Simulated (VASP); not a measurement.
# Si: thermal expansion

Si, Fd-3m (no. 227), 216 atoms in the cell. PBE, molecular dynamics; PAW potentials Si (PBE set).

Ensemble: NpT; Forces from: machine-learned force field; Force field trained on: 32 atoms, 2x2x2 mesh; Temperatures (K): 250, 500, 750, 1000.

## Input

INCAR.step1:
```
  ML_LMLFF = True
  ML_MODE = run
  IBRION = 0
  ISYM = 0
  ML_OUTBLOCK = 10
  TEBEG = 250
  TEEND = 250
  MDALGO = 3
  ISIF = 3
  LANGEVIN_GAMMA = 5
  LANGEVIN_GAMMA_L = 5
  PMASS = 500
  NSW = 15000
  POTIM = 2.0
  RANDOM_SEED = 483386 0 0
```

INCAR.step2, as INCAR.step1 but for:
```
- TEBEG = 250
- TEEND = 250
+ TEBEG = 500
+ TEEND = 500
```

INCAR.step3 to INCAR.step4 change the same tags again: TEBEG = 750, 1000; TEEND = 750, 1000.

KPOINTS:
```
k-points
0
Gamma
  1 1 1
```

POSCAR.step1:
```
Si
1.0
   16.3311071190      0.0000000000      0.0000000000
    0.0000000000     16.3311071190      0.0000000000
    0.0000000000      0.0000000000     16.3311071190
Si
216
Direct
    0.1666666667      0.0000000000      0.1666666667
    0.1666666667      0.0000000000      0.5000000000
    0.1666666667      0.0000000000      0.8333333333
    0.1666666667      0.3333333333      0.1666666667
    0.1666666667      0.3333333333      0.5000000000
    0.1666666667      0.3333333333      0.8333333333
    0.1666666667      0.6666666667      0.1666666667
    0.1666666667      0.6666666667      0.5000000000
    0.1666666667      0.6666666667      0.8333333333
    0.5000000000      0.0000000000      0.1666666667
    0.5000000000      0.0000000000      0.5000000000
    0.5000000000      0.0000000000      0.8333333333
    0.5000000000      0.3333333333      0.1666666667
    0.5000000000      0.3333333333      0.5000000000
    0.5000000000      0.3333333333      0.8333333333
    0.5000000000      0.6666666667      0.1666666667
    0.5000000000      0.6666666667      0.5000000000
    0.5000000000      0.6666666667      0.8333333333
    0.8333333333      0.0000000000      0.1666666667
    0.8333333333      0.0000000000      0.5000000000
    0.8333333333      0.0000000000      0.8333333333
    0.8333333333      0.3333333333      0.1666666667
    0.8333333333      0.3333333333      0.5000000000
    0.8333333333      0.3333333333      0.8333333333
    0.8333333333      0.6666666667      0.1666666667
    0.8333333333      0.6666666667      0.5000000000
    0.8333333333      0.6666666667      0.8333333333
    0.0833333333      0.0833333333      0.0833333333
    0.0833333333      0.0833333333      0.4166666667
    0.0833333333      0.0833333333      0.7500000000
    0.0833333333      0.4166666667      0.0833333333
    0.0833333333      0.4166666667      0.4166666667
    0.0833333333      0.4166666667      0.7500000000
    0.0833333333      0.7500000000      0.0833333333
    0.0833333333      0.7500000000      0.4166666667
    0.0833333333      0.7500000000      0.7500000000
    0.4166666667      0.0833333333      0.0833333333
    0.4166666667      0.0833333333      0.4166666667
    0.4166666667      0.0833333333      0.7500000000
    0.4166666667      0.4166666667      0.0833333333
    0.4166666667      0.4166666667      0.4166666667
    0.4166666667      0.4166666667      0.7500000000
    0.4166666667      0.7500000000      0.0833333333
    0.4166666667      0.7500000000      0.4166666667
    0.4166666667      0.7500000000      0.7500000000
    0.7500000000      0.0833333333      0.0833333333
    0.7500000000      0.0833333333      0.4166666667
    0.7500000000      0.0833333333      0.7500000000
    0.7500000000      0.4166666667      0.0833333333
    0.7500000000      0.4166666667      0.4166666667
    0.7500000000      0.4166666667      0.7500000000
    0.7500000000      0.7500000000      0.0833333333
    0.7500000000      0.7500000000      0.4166666667
    0.7500000000      0.7500000000      0.7500000000
    0.1666666667      0.1666666667      0.0000000000
    0.1666666667      0.1666666667      0.3333333333
    0.1666666667      0.1666666667      0.6666666667
    0.1666666667      0.5000000000      0.0000000000
    0.1666666667      0.5000000000      0.3333333333
    0.1666666667      0.5000000000      0.6666666667
    0.1666666667      0.8333333333      0.0000000000
    0.1666666667      0.8333333333      0.3333333333
    0.1666666667      0.8333333333      0.6666666667
    0.5000000000      0.1666666667      0.0000000000
    0.5000000000      0.1666666667      0.3333333333
    0.5000000000      0.1666666667      0.6666666667
    0.5000000000      0.5000000000      0.0000000000
    0.5000000000      0.5000000000      0.3333333333
    0.5000000000      0.5000000000      0.6666666667
[... 95 lines left out ...]
    0.0000000000      0.1666666667      0.8333333333
    0.0000000000      0.5000000000      0.1666666667
    0.0000000000      0.5000000000      0.5000000000
    0.0000000000      0.5000000000      0.8333333333
    0.0000000000      0.8333333333      0.1666666667
    0.0000000000      0.8333333333      0.5000000000
    0.0000000000      0.8333333333      0.8333333333
    0.3333333333      0.1666666667      0.1666666667
    0.3333333333      0.1666666667      0.5000000000
    0.3333333333      0.1666666667      0.8333333333
    0.3333333333      0.5000000000      0.1666666667
    0.3333333333      0.5000000000      0.5000000000
    0.3333333333      0.5000000000      0.8333333333
    0.3333333333      0.8333333333      0.1666666667
    0.3333333333      0.8333333333      0.5000000000
    0.3333333333      0.8333333333      0.8333333333
    0.6666666667      0.1666666667      0.1666666667
    0.6666666667      0.1666666667      0.5000000000
    0.6666666667      0.1666666667      0.8333333333
    0.6666666667      0.5000000000      0.1666666667
    0.6666666667      0.5000000000      0.5000000000
    0.6666666667      0.5000000000      0.8333333333
    0.6666666667      0.8333333333      0.1666666667
    0.6666666667      0.8333333333      0.5000000000
    0.6666666667      0.8333333333      0.8333333333
    0.2500000000      0.2500000000      0.0833333333
    0.2500000000      0.2500000000      0.4166666667
    0.2500000000      0.2500000000      0.7500000000
    0.2500000000      0.5833333333      0.0833333333
    0.2500000000      0.5833333333      0.4166666667
    0.2500000000      0.5833333333      0.7500000000
    0.2500000000      0.9166666667      0.0833333333
    0.2500000000      0.9166666667      0.4166666667
    0.2500000000      0.9166666667      0.7500000000
    0.5833333333      0.2500000000      0.0833333333
    0.5833333333      0.2500000000      0.4166666667
    0.5833333333      0.2500000000      0.7500000000
    0.5833333333      0.5833333333      0.0833333333
    0.5833333333      0.5833333333      0.4166666667
    0.5833333333      0.5833333333      0.7500000000
    0.5833333333      0.9166666667      0.0833333333
    0.5833333333      0.9166666667      0.4166666667
    0.5833333333      0.9166666667      0.7500000000
    0.9166666667      0.2500000000      0.0833333333
    0.9166666667      0.2500000000      0.4166666667
    0.9166666667      0.2500000000      0.7500000000
    0.9166666667      0.5833333333      0.0833333333
    0.9166666667      0.5833333333      0.4166666667
    0.9166666667      0.5833333333      0.7500000000
    0.9166666667      0.9166666667      0.0833333333
    0.9166666667      0.9166666667      0.4166666667
    0.9166666667      0.9166666667      0.7500000000
```

Commands (each step's output is kept before the next begins):
```
cat potpaw_PBE.64/Si/POTCAR > POTCAR
cp ../ML_FF ML_FF
cp INCAR.step1 INCAR
cp POSCAR.step1 POSCAR
mpirun -np 8 vasp_std > vasp.out
cp CONTCAR POSCAR
cp ../ML_FF ML_FF
cp INCAR.step2 INCAR
mpirun -np 8 vasp_std > vasp.out
cp CONTCAR POSCAR
cp ../ML_FF ML_FF
cp INCAR.step3 INCAR
mpirun -np 8 vasp_std > vasp.out
cp CONTCAR POSCAR
cp ../ML_FF ML_FF
cp INCAR.step4 INCAR
mpirun -np 8 vasp_std > vasp.out
```

## Result

- Volume expansion (1/K): 0.0000154
- Heat capacity at constant pressure (kB/atom): 3.12

Averages by temperature:

| Temperature (K) | Volume (Å³/atom) | ± (Å³/atom) | Enthalpy less the first (meV/atom) | Mean square amplitude (Å²) | State |
|---|---|---|---|---|---|
| 250 | 20.470 | 0.001 | 0.0 | 0.0129 | solid |
| 500 | 20.547 | 0.002 | 66.3 | 0.0265 | solid |
| 750 | 20.626 | 0.004 | 133.4 | 0.0410 | solid |
| 1000 | 20.708 | 0.005 | 201.5 | 0.0565 | solid |

REPORT:
```
MDALGO =   3
        LANGEVIN_GAMMA =     5.000
      LANGEVIN_GAMMA_L =     5.000
               SCALING =       0
                 CNEXP =     9.000   14.000
                 PMASS =   500.00000
   LATTICE_CONSTRAINTS =   T T T (X,Y,Z) = 9 degree(s) of freedom
           RANDOM_SEED =            483386                0                0

   original number of atomic DOF:        648
   number of independent constraints:      0
   number of active DOF:                 648

  Atomic velocities initialized by STEP_tb

  Lattice velocities initialized by STEP_tb

========================================
         MD step No.      10
========================================

   p_b>      0.000     -1.694      5.680      3.986

   t_b>   1000.000    833.930    710.493    832.239

  >Energies
                    E_tot             E_pot             E_kin               EPS                ES
   e_b>   -0.11247875E+04   -0.11483466E+04    0.23559114E+02    0.00000000E+00    0.00000000E+00

           RANDOM_SEED =            483386            14454                0

[... steps left out ...]

========================================
         MD step No.   15000
========================================

   p_b>      0.000     -6.457      6.771      0.314

   t_b>   1000.000   1008.513    906.718   1007.118

  >Energies
                    E_tot             E_pot             E_kin               EPS                ES
   e_b>   -0.11173840E+04   -0.11458936E+04    0.28509612E+02    0.00000000E+00    0.00000000E+00

           RANDOM_SEED =            483386           711316               19
```

REPORT.step1:
```
MDALGO =   3
        LANGEVIN_GAMMA =     5.000
      LANGEVIN_GAMMA_L =     5.000
               SCALING =       0
                 CNEXP =     9.000   14.000
                 PMASS =   500.00000
   LATTICE_CONSTRAINTS =   T T T (X,Y,Z) = 9 degree(s) of freedom
           RANDOM_SEED =            483386                0                0

   original number of atomic DOF:        648
   number of independent constraints:      0
   number of active DOF:                 648

  Atomic velocities initialized by STEP_tb

  Lattice velocities initialized by STEP_tb

========================================
         MD step No.      10
========================================

   p_b>      0.000     12.229      0.656     12.885

   t_b>    250.000     91.185    276.629     93.725

  >Energies
                    E_tot             E_pot             E_kin               EPS                ES
   e_b>   -0.11670688E+04   -0.11697220E+04    0.26531869E+01    0.00000000E+00    0.00000000E+00

           RANDOM_SEED =            483386            14454                0

[... steps left out ...]

========================================
         MD step No.   15000
========================================

   p_b>      0.000     -2.435      1.630     -0.805

   t_b>    250.000    238.566    236.218    238.533

  >Energies
                    E_tot             E_pot             E_kin               EPS                ES
   e_b>   -0.11611314E+04   -0.11678839E+04    0.67524289E+01    0.00000000E+00    0.00000000E+00

           RANDOM_SEED =            483386           711316               19
```

REPORT.step2:
```
MDALGO =   3
        LANGEVIN_GAMMA =     5.000
      LANGEVIN_GAMMA_L =     5.000
               SCALING =       0
                 CNEXP =     9.000   14.000
                 PMASS =   500.00000
   LATTICE_CONSTRAINTS =   T T T (X,Y,Z) = 9 degree(s) of freedom
           RANDOM_SEED =            483386                0                0

   original number of atomic DOF:        648
   number of independent constraints:      0
   number of active DOF:                 648

  Atomic velocities initialized by STEP_tb

  Lattice velocities initialized by STEP_tb

========================================
         MD step No.      10
========================================

   p_b>      0.000      0.526      2.342      2.868

   t_b>    500.000    340.554    346.482    340.635

  >Energies
                    E_tot             E_pot             E_kin               EPS                ES
   e_b>   -0.11532324E+04   -0.11628752E+04    0.96427389E+01    0.00000000E+00    0.00000000E+00

           RANDOM_SEED =            483386            14454                0

[... steps left out ...]

========================================
         MD step No.   15000
========================================

   p_b>      0.000     -3.863      3.244     -0.619

   t_b>    500.000    475.514    467.304    475.402

  >Energies
                    E_tot             E_pot             E_kin               EPS                ES
   e_b>   -0.11475173E+04   -0.11609751E+04    0.13457729E+02    0.00000000E+00    0.00000000E+00

           RANDOM_SEED =            483386           711316               19
```

REPORT.step3:
```
MDALGO =   3
        LANGEVIN_GAMMA =     5.000
      LANGEVIN_GAMMA_L =     5.000
               SCALING =       0
                 CNEXP =     9.000   14.000
                 PMASS =   500.00000
   LATTICE_CONSTRAINTS =   T T T (X,Y,Z) = 9 degree(s) of freedom
           RANDOM_SEED =            483386                0                0

   original number of atomic DOF:        648
   number of independent constraints:      0
   number of active DOF:                 648

  Atomic velocities initialized by STEP_tb

  Lattice velocities initialized by STEP_tb

========================================
         MD step No.      10
========================================

   p_b>      0.000     -0.678      4.005      3.327

   t_b>    750.000    585.820    527.395    585.020

  >Energies
                    E_tot             E_pot             E_kin               EPS                ES
   e_b>   -0.11390915E+04   -0.11556523E+04    0.16560802E+02    0.00000000E+00    0.00000000E+00

           RANDOM_SEED =            483386            14454                0

[... steps left out ...]

========================================
         MD step No.   15000
========================================

   p_b>      0.000     -5.071      4.964     -0.106

   t_b>    750.000    732.823    692.151    732.265

  >Energies
                    E_tot             E_pot             E_kin               EPS                ES
   e_b>   -0.11331438E+04   -0.11538729E+04    0.20729051E+02    0.00000000E+00    0.00000000E+00

           RANDOM_SEED =            483386           711316               19
```

OSZICAR:
```
10 T=   832. E= -.11247875E+04 F= -.11483466E+04 E0= -.11483466E+04  EK= 0.23559E+02 SP= 0.00E+00 SK= 0.00E+00
     20 T=   970. E= -.11233669E+04 F= -.11508299E+04 E0= -.11508299E+04  EK= 0.27463E+02 SP= 0.00E+00 SK= 0.00E+00
     30 T=   861. E= -.11216904E+04 F= -.11460590E+04 E0= -.11460590E+04  EK= 0.24369E+02 SP= 0.00E+00 SK= 0.00E+00
     40 T=   917. E= -.11209774E+04 F= -.11469319E+04 E0= -.11469319E+04  EK= 0.25955E+02 SP= 0.00E+00 SK= 0.00E+00
     50 T=   911. E= -.11206692E+04 F= -.11464622E+04 E0= -.11464622E+04  EK= 0.25793E+02 SP= 0.00E+00 SK= 0.00E+00
     60 T=   973. E= -.11190977E+04 F= -.11466347E+04 E0= -.11466347E+04  EK= 0.27537E+02 SP= 0.00E+00 SK= 0.00E+00
     70 T=   939. E= -.11191850E+04 F= -.11457770E+04 E0= -.11457770E+04  EK= 0.26592E+02 SP= 0.00E+00 SK= 0.00E+00
     80 T=  1001. E= -.11190014E+04 F= -.11473266E+04 E0= -.11473266E+04  EK= 0.28325E+02 SP= 0.00E+00 SK= 0.00E+00
     90 T=   934. E= -.11193308E+04 F= -.11457760E+04 E0= -.11457760E+04  EK= 0.26445E+02 SP= 0.00E+00 SK= 0.00E+00
    100 T=   945. E= -.11182924E+04 F= -.11450322E+04 E0= -.11450322E+04  EK= 0.26740E+02 SP= 0.00E+00 SK= 0.00E+00
[... left out ...]
  12690 T=  1036. E= -.11164223E+04 F= -.11457421E+04 E0= -.11457421E+04  EK= 0.29320E+02 SP= 0.00E+00 SK= 0.00E+00
  13080 T=  1027. E= -.11157056E+04 F= -.11447656E+04 E0= -.11447656E+04  EK= 0.29060E+02 SP= 0.00E+00 SK= 0.00E+00
  13460 T=   943. E= -.11156251E+04 F= -.11423291E+04 E0= -.11423291E+04  EK= 0.26704E+02 SP= 0.00E+00 SK= 0.00E+00
  13850 T=   929. E= -.11189873E+04 F= -.11452716E+04 E0= -.11452716E+04  EK= 0.26284E+02 SP= 0.00E+00 SK= 0.00E+00
  14230 T=   979. E= -.11161557E+04 F= -.11438806E+04 E0= -.11438806E+04  EK= 0.27725E+02 SP= 0.00E+00 SK= 0.00E+00
  14620 T=  1037. E= -.11153827E+04 F= -.11447471E+04 E0= -.11447471E+04  EK= 0.29364E+02 SP= 0.00E+00 SK= 0.00E+00
  15000 T=  1007. E= -.11173840E+04 F= -.11458936E+04 E0= -.11458936E+04  EK= 0.28510E+02 SP= 0.00E+00 SK= 0.00E+00
```

OSZICAR.step1:
```
10 T=    94. E= -.11670688E+04 F= -.11697220E+04 E0= -.11697220E+04  EK= 0.26532E+01 SP= 0.00E+00 SK= 0.00E+00
     20 T=   177. E= -.11664041E+04 F= -.11714163E+04 E0= -.11714163E+04  EK= 0.50122E+01 SP= 0.00E+00 SK= 0.00E+00
     30 T=   118. E= -.11655940E+04 F= -.11689394E+04 E0= -.11689394E+04  EK= 0.33455E+01 SP= 0.00E+00 SK= 0.00E+00
     40 T=   172. E= -.11651536E+04 F= -.11700260E+04 E0= -.11700260E+04  EK= 0.48724E+01 SP= 0.00E+00 SK= 0.00E+00
     50 T=   188. E= -.11648001E+04 F= -.11701168E+04 E0= -.11701168E+04  EK= 0.53168E+01 SP= 0.00E+00 SK= 0.00E+00
     60 T=   187. E= -.11642296E+04 F= -.11695326E+04 E0= -.11695326E+04  EK= 0.53030E+01 SP= 0.00E+00 SK= 0.00E+00
     70 T=   197. E= -.11639035E+04 F= -.11694900E+04 E0= -.11694900E+04  EK= 0.55866E+01 SP= 0.00E+00 SK= 0.00E+00
     80 T=   185. E= -.11637328E+04 F= -.11689621E+04 E0= -.11689621E+04  EK= 0.52293E+01 SP= 0.00E+00 SK= 0.00E+00
     90 T=   209. E= -.11633591E+04 F= -.11692762E+04 E0= -.11692762E+04  EK= 0.59170E+01 SP= 0.00E+00 SK= 0.00E+00
    100 T=   194. E= -.11629360E+04 F= -.11684213E+04 E0= -.11684213E+04  EK= 0.54853E+01 SP= 0.00E+00 SK= 0.00E+00
[... left out ...]
  12690 T=   261. E= -.11600929E+04 F= -.11674699E+04 E0= -.11674699E+04  EK= 0.73770E+01 SP= 0.00E+00 SK= 0.00E+00
  13080 T=   245. E= -.11605882E+04 F= -.11675368E+04 E0= -.11675368E+04  EK= 0.69486E+01 SP= 0.00E+00 SK= 0.00E+00
  13460 T=   247. E= -.11607188E+04 F= -.11677023E+04 E0= -.11677023E+04  EK= 0.69835E+01 SP= 0.00E+00 SK= 0.00E+00
  13850 T=   235. E= -.11609664E+04 F= -.11676147E+04 E0= -.11676147E+04  EK= 0.66483E+01 SP= 0.00E+00 SK= 0.00E+00
  14230 T=   252. E= -.11602636E+04 F= -.11674025E+04 E0= -.11674025E+04  EK= 0.71389E+01 SP= 0.00E+00 SK= 0.00E+00
  14620 T=   261. E= -.11606939E+04 F= -.11680724E+04 E0= -.11680724E+04  EK= 0.73785E+01 SP= 0.00E+00 SK= 0.00E+00
  15000 T=   239. E= -.11611314E+04 F= -.11678839E+04 E0= -.11678839E+04  EK= 0.67524E+01 SP= 0.00E+00 SK= 0.00E+00
```

OSZICAR.step2:
```
10 T=   341. E= -.11532324E+04 F= -.11628752E+04 E0= -.11628752E+04  EK= 0.96427E+01 SP= 0.00E+00 SK= 0.00E+00
     20 T=   438. E= -.11523676E+04 F= -.11647738E+04 E0= -.11647738E+04  EK= 0.12406E+02 SP= 0.00E+00 SK= 0.00E+00
     30 T=   362. E= -.11513438E+04 F= -.11615800E+04 E0= -.11615800E+04  EK= 0.10236E+02 SP= 0.00E+00 SK= 0.00E+00
     40 T=   415. E= -.11507606E+04 F= -.11625056E+04 E0= -.11625056E+04  EK= 0.11745E+02 SP= 0.00E+00 SK= 0.00E+00
     50 T=   433. E= -.11504567E+04 F= -.11627266E+04 E0= -.11627266E+04  EK= 0.12270E+02 SP= 0.00E+00 SK= 0.00E+00
     60 T=   431. E= -.11496250E+04 F= -.11618215E+04 E0= -.11618215E+04  EK= 0.12196E+02 SP= 0.00E+00 SK= 0.00E+00
     70 T=   459. E= -.11493995E+04 F= -.11623797E+04 E0= -.11623797E+04  EK= 0.12980E+02 SP= 0.00E+00 SK= 0.00E+00
     80 T=   451. E= -.11492215E+04 F= -.11619825E+04 E0= -.11619825E+04  EK= 0.12761E+02 SP= 0.00E+00 SK= 0.00E+00
     90 T=   448. E= -.11491686E+04 F= -.11618556E+04 E0= -.11618556E+04  EK= 0.12687E+02 SP= 0.00E+00 SK= 0.00E+00
    100 T=   440. E= -.11485470E+04 F= -.11610054E+04 E0= -.11610054E+04  EK= 0.12458E+02 SP= 0.00E+00 SK= 0.00E+00
[... left out ...]
  12690 T=   534. E= -.11448663E+04 F= -.11599696E+04 E0= -.11599696E+04  EK= 0.15103E+02 SP= 0.00E+00 SK= 0.00E+00
  13080 T=   483. E= -.11460750E+04 F= -.11597443E+04 E0= -.11597443E+04  EK= 0.13669E+02 SP= 0.00E+00 SK= 0.00E+00
  13460 T=   483. E= -.11462315E+04 F= -.11599072E+04 E0= -.11599072E+04  EK= 0.13676E+02 SP= 0.00E+00 SK= 0.00E+00
  13850 T=   469. E= -.11470323E+04 F= -.11603174E+04 E0= -.11603174E+04  EK= 0.13285E+02 SP= 0.00E+00 SK= 0.00E+00
  14230 T=   493. E= -.11454440E+04 F= -.11594036E+04 E0= -.11594036E+04  EK= 0.13960E+02 SP= 0.00E+00 SK= 0.00E+00
  14620 T=   530. E= -.11457791E+04 F= -.11607717E+04 E0= -.11607717E+04  EK= 0.14993E+02 SP= 0.00E+00 SK= 0.00E+00
  15000 T=   475. E= -.11475173E+04 F= -.11609751E+04 E0= -.11609751E+04  EK= 0.13458E+02 SP= 0.00E+00 SK= 0.00E+00
```

OSZICAR.step3:
```
10 T=   585. E= -.11390915E+04 F= -.11556523E+04 E0= -.11556523E+04  EK= 0.16561E+02 SP= 0.00E+00 SK= 0.00E+00
     20 T=   705. E= -.11379210E+04 F= -.11578721E+04 E0= -.11578721E+04  EK= 0.19951E+02 SP= 0.00E+00 SK= 0.00E+00
     30 T=   611. E= -.11366508E+04 F= -.11539609E+04 E0= -.11539609E+04  EK= 0.17310E+02 SP= 0.00E+00 SK= 0.00E+00
     40 T=   665. E= -.11360358E+04 F= -.11548490E+04 E0= -.11548490E+04  EK= 0.18813E+02 SP= 0.00E+00 SK= 0.00E+00
     50 T=   675. E= -.11357631E+04 F= -.11548706E+04 E0= -.11548706E+04  EK= 0.19107E+02 SP= 0.00E+00 SK= 0.00E+00
     60 T=   693. E= -.11345775E+04 F= -.11542014E+04 E0= -.11542014E+04  EK= 0.19624E+02 SP= 0.00E+00 SK= 0.00E+00
     70 T=   706. E= -.11344591E+04 F= -.11544516E+04 E0= -.11544516E+04  EK= 0.19992E+02 SP= 0.00E+00 SK= 0.00E+00
     80 T=   723. E= -.11342775E+04 F= -.11547318E+04 E0= -.11547318E+04  EK= 0.20454E+02 SP= 0.00E+00 SK= 0.00E+00
     90 T=   692. E= -.11344512E+04 F= -.11540382E+04 E0= -.11540382E+04  EK= 0.19587E+02 SP= 0.00E+00 SK= 0.00E+00
    100 T=   691. E= -.11336356E+04 F= -.11531872E+04 E0= -.11531872E+04  EK= 0.19552E+02 SP= 0.00E+00 SK= 0.00E+00
[... left out ...]
  12690 T=   797. E= -.11298804E+04 F= -.11524520E+04 E0= -.11524520E+04  EK= 0.22572E+02 SP= 0.00E+00 SK= 0.00E+00
  13080 T=   742. E= -.11313053E+04 F= -.11523175E+04 E0= -.11523175E+04  EK= 0.21012E+02 SP= 0.00E+00 SK= 0.00E+00
  13460 T=   714. E= -.11311304E+04 F= -.11513319E+04 E0= -.11513319E+04  EK= 0.20201E+02 SP= 0.00E+00 SK= 0.00E+00
  13850 T=   699. E= -.11329885E+04 F= -.11527696E+04 E0= -.11527696E+04  EK= 0.19781E+02 SP= 0.00E+00 SK= 0.00E+00
  14230 T=   722. E= -.11306869E+04 F= -.11511149E+04 E0= -.11511149E+04  EK= 0.20428E+02 SP= 0.00E+00 SK= 0.00E+00
  14620 T=   796. E= -.11305015E+04 F= -.11530236E+04 E0= -.11530236E+04  EK= 0.22522E+02 SP= 0.00E+00 SK= 0.00E+00
  15000 T=   732. E= -.11331438E+04 F= -.11538729E+04 E0= -.11538729E+04  EK= 0.20729E+02 SP= 0.00E+00 SK= 0.00E+00
```

Limits: the forces come from a machine-learned force field (ML_FF) trained on 32 atoms, 2x2x2 mesh in a run that isn't shown, not from a calculation at each step; the nuclei move classically, so the heat capacity stays near 3 kB and the expansion is too large well below the Debye temperature.

VASP 6.6.1 took 414 s on 8 cores (Intel Xeon 6975P-C (Granite Rapids)), a shared host.
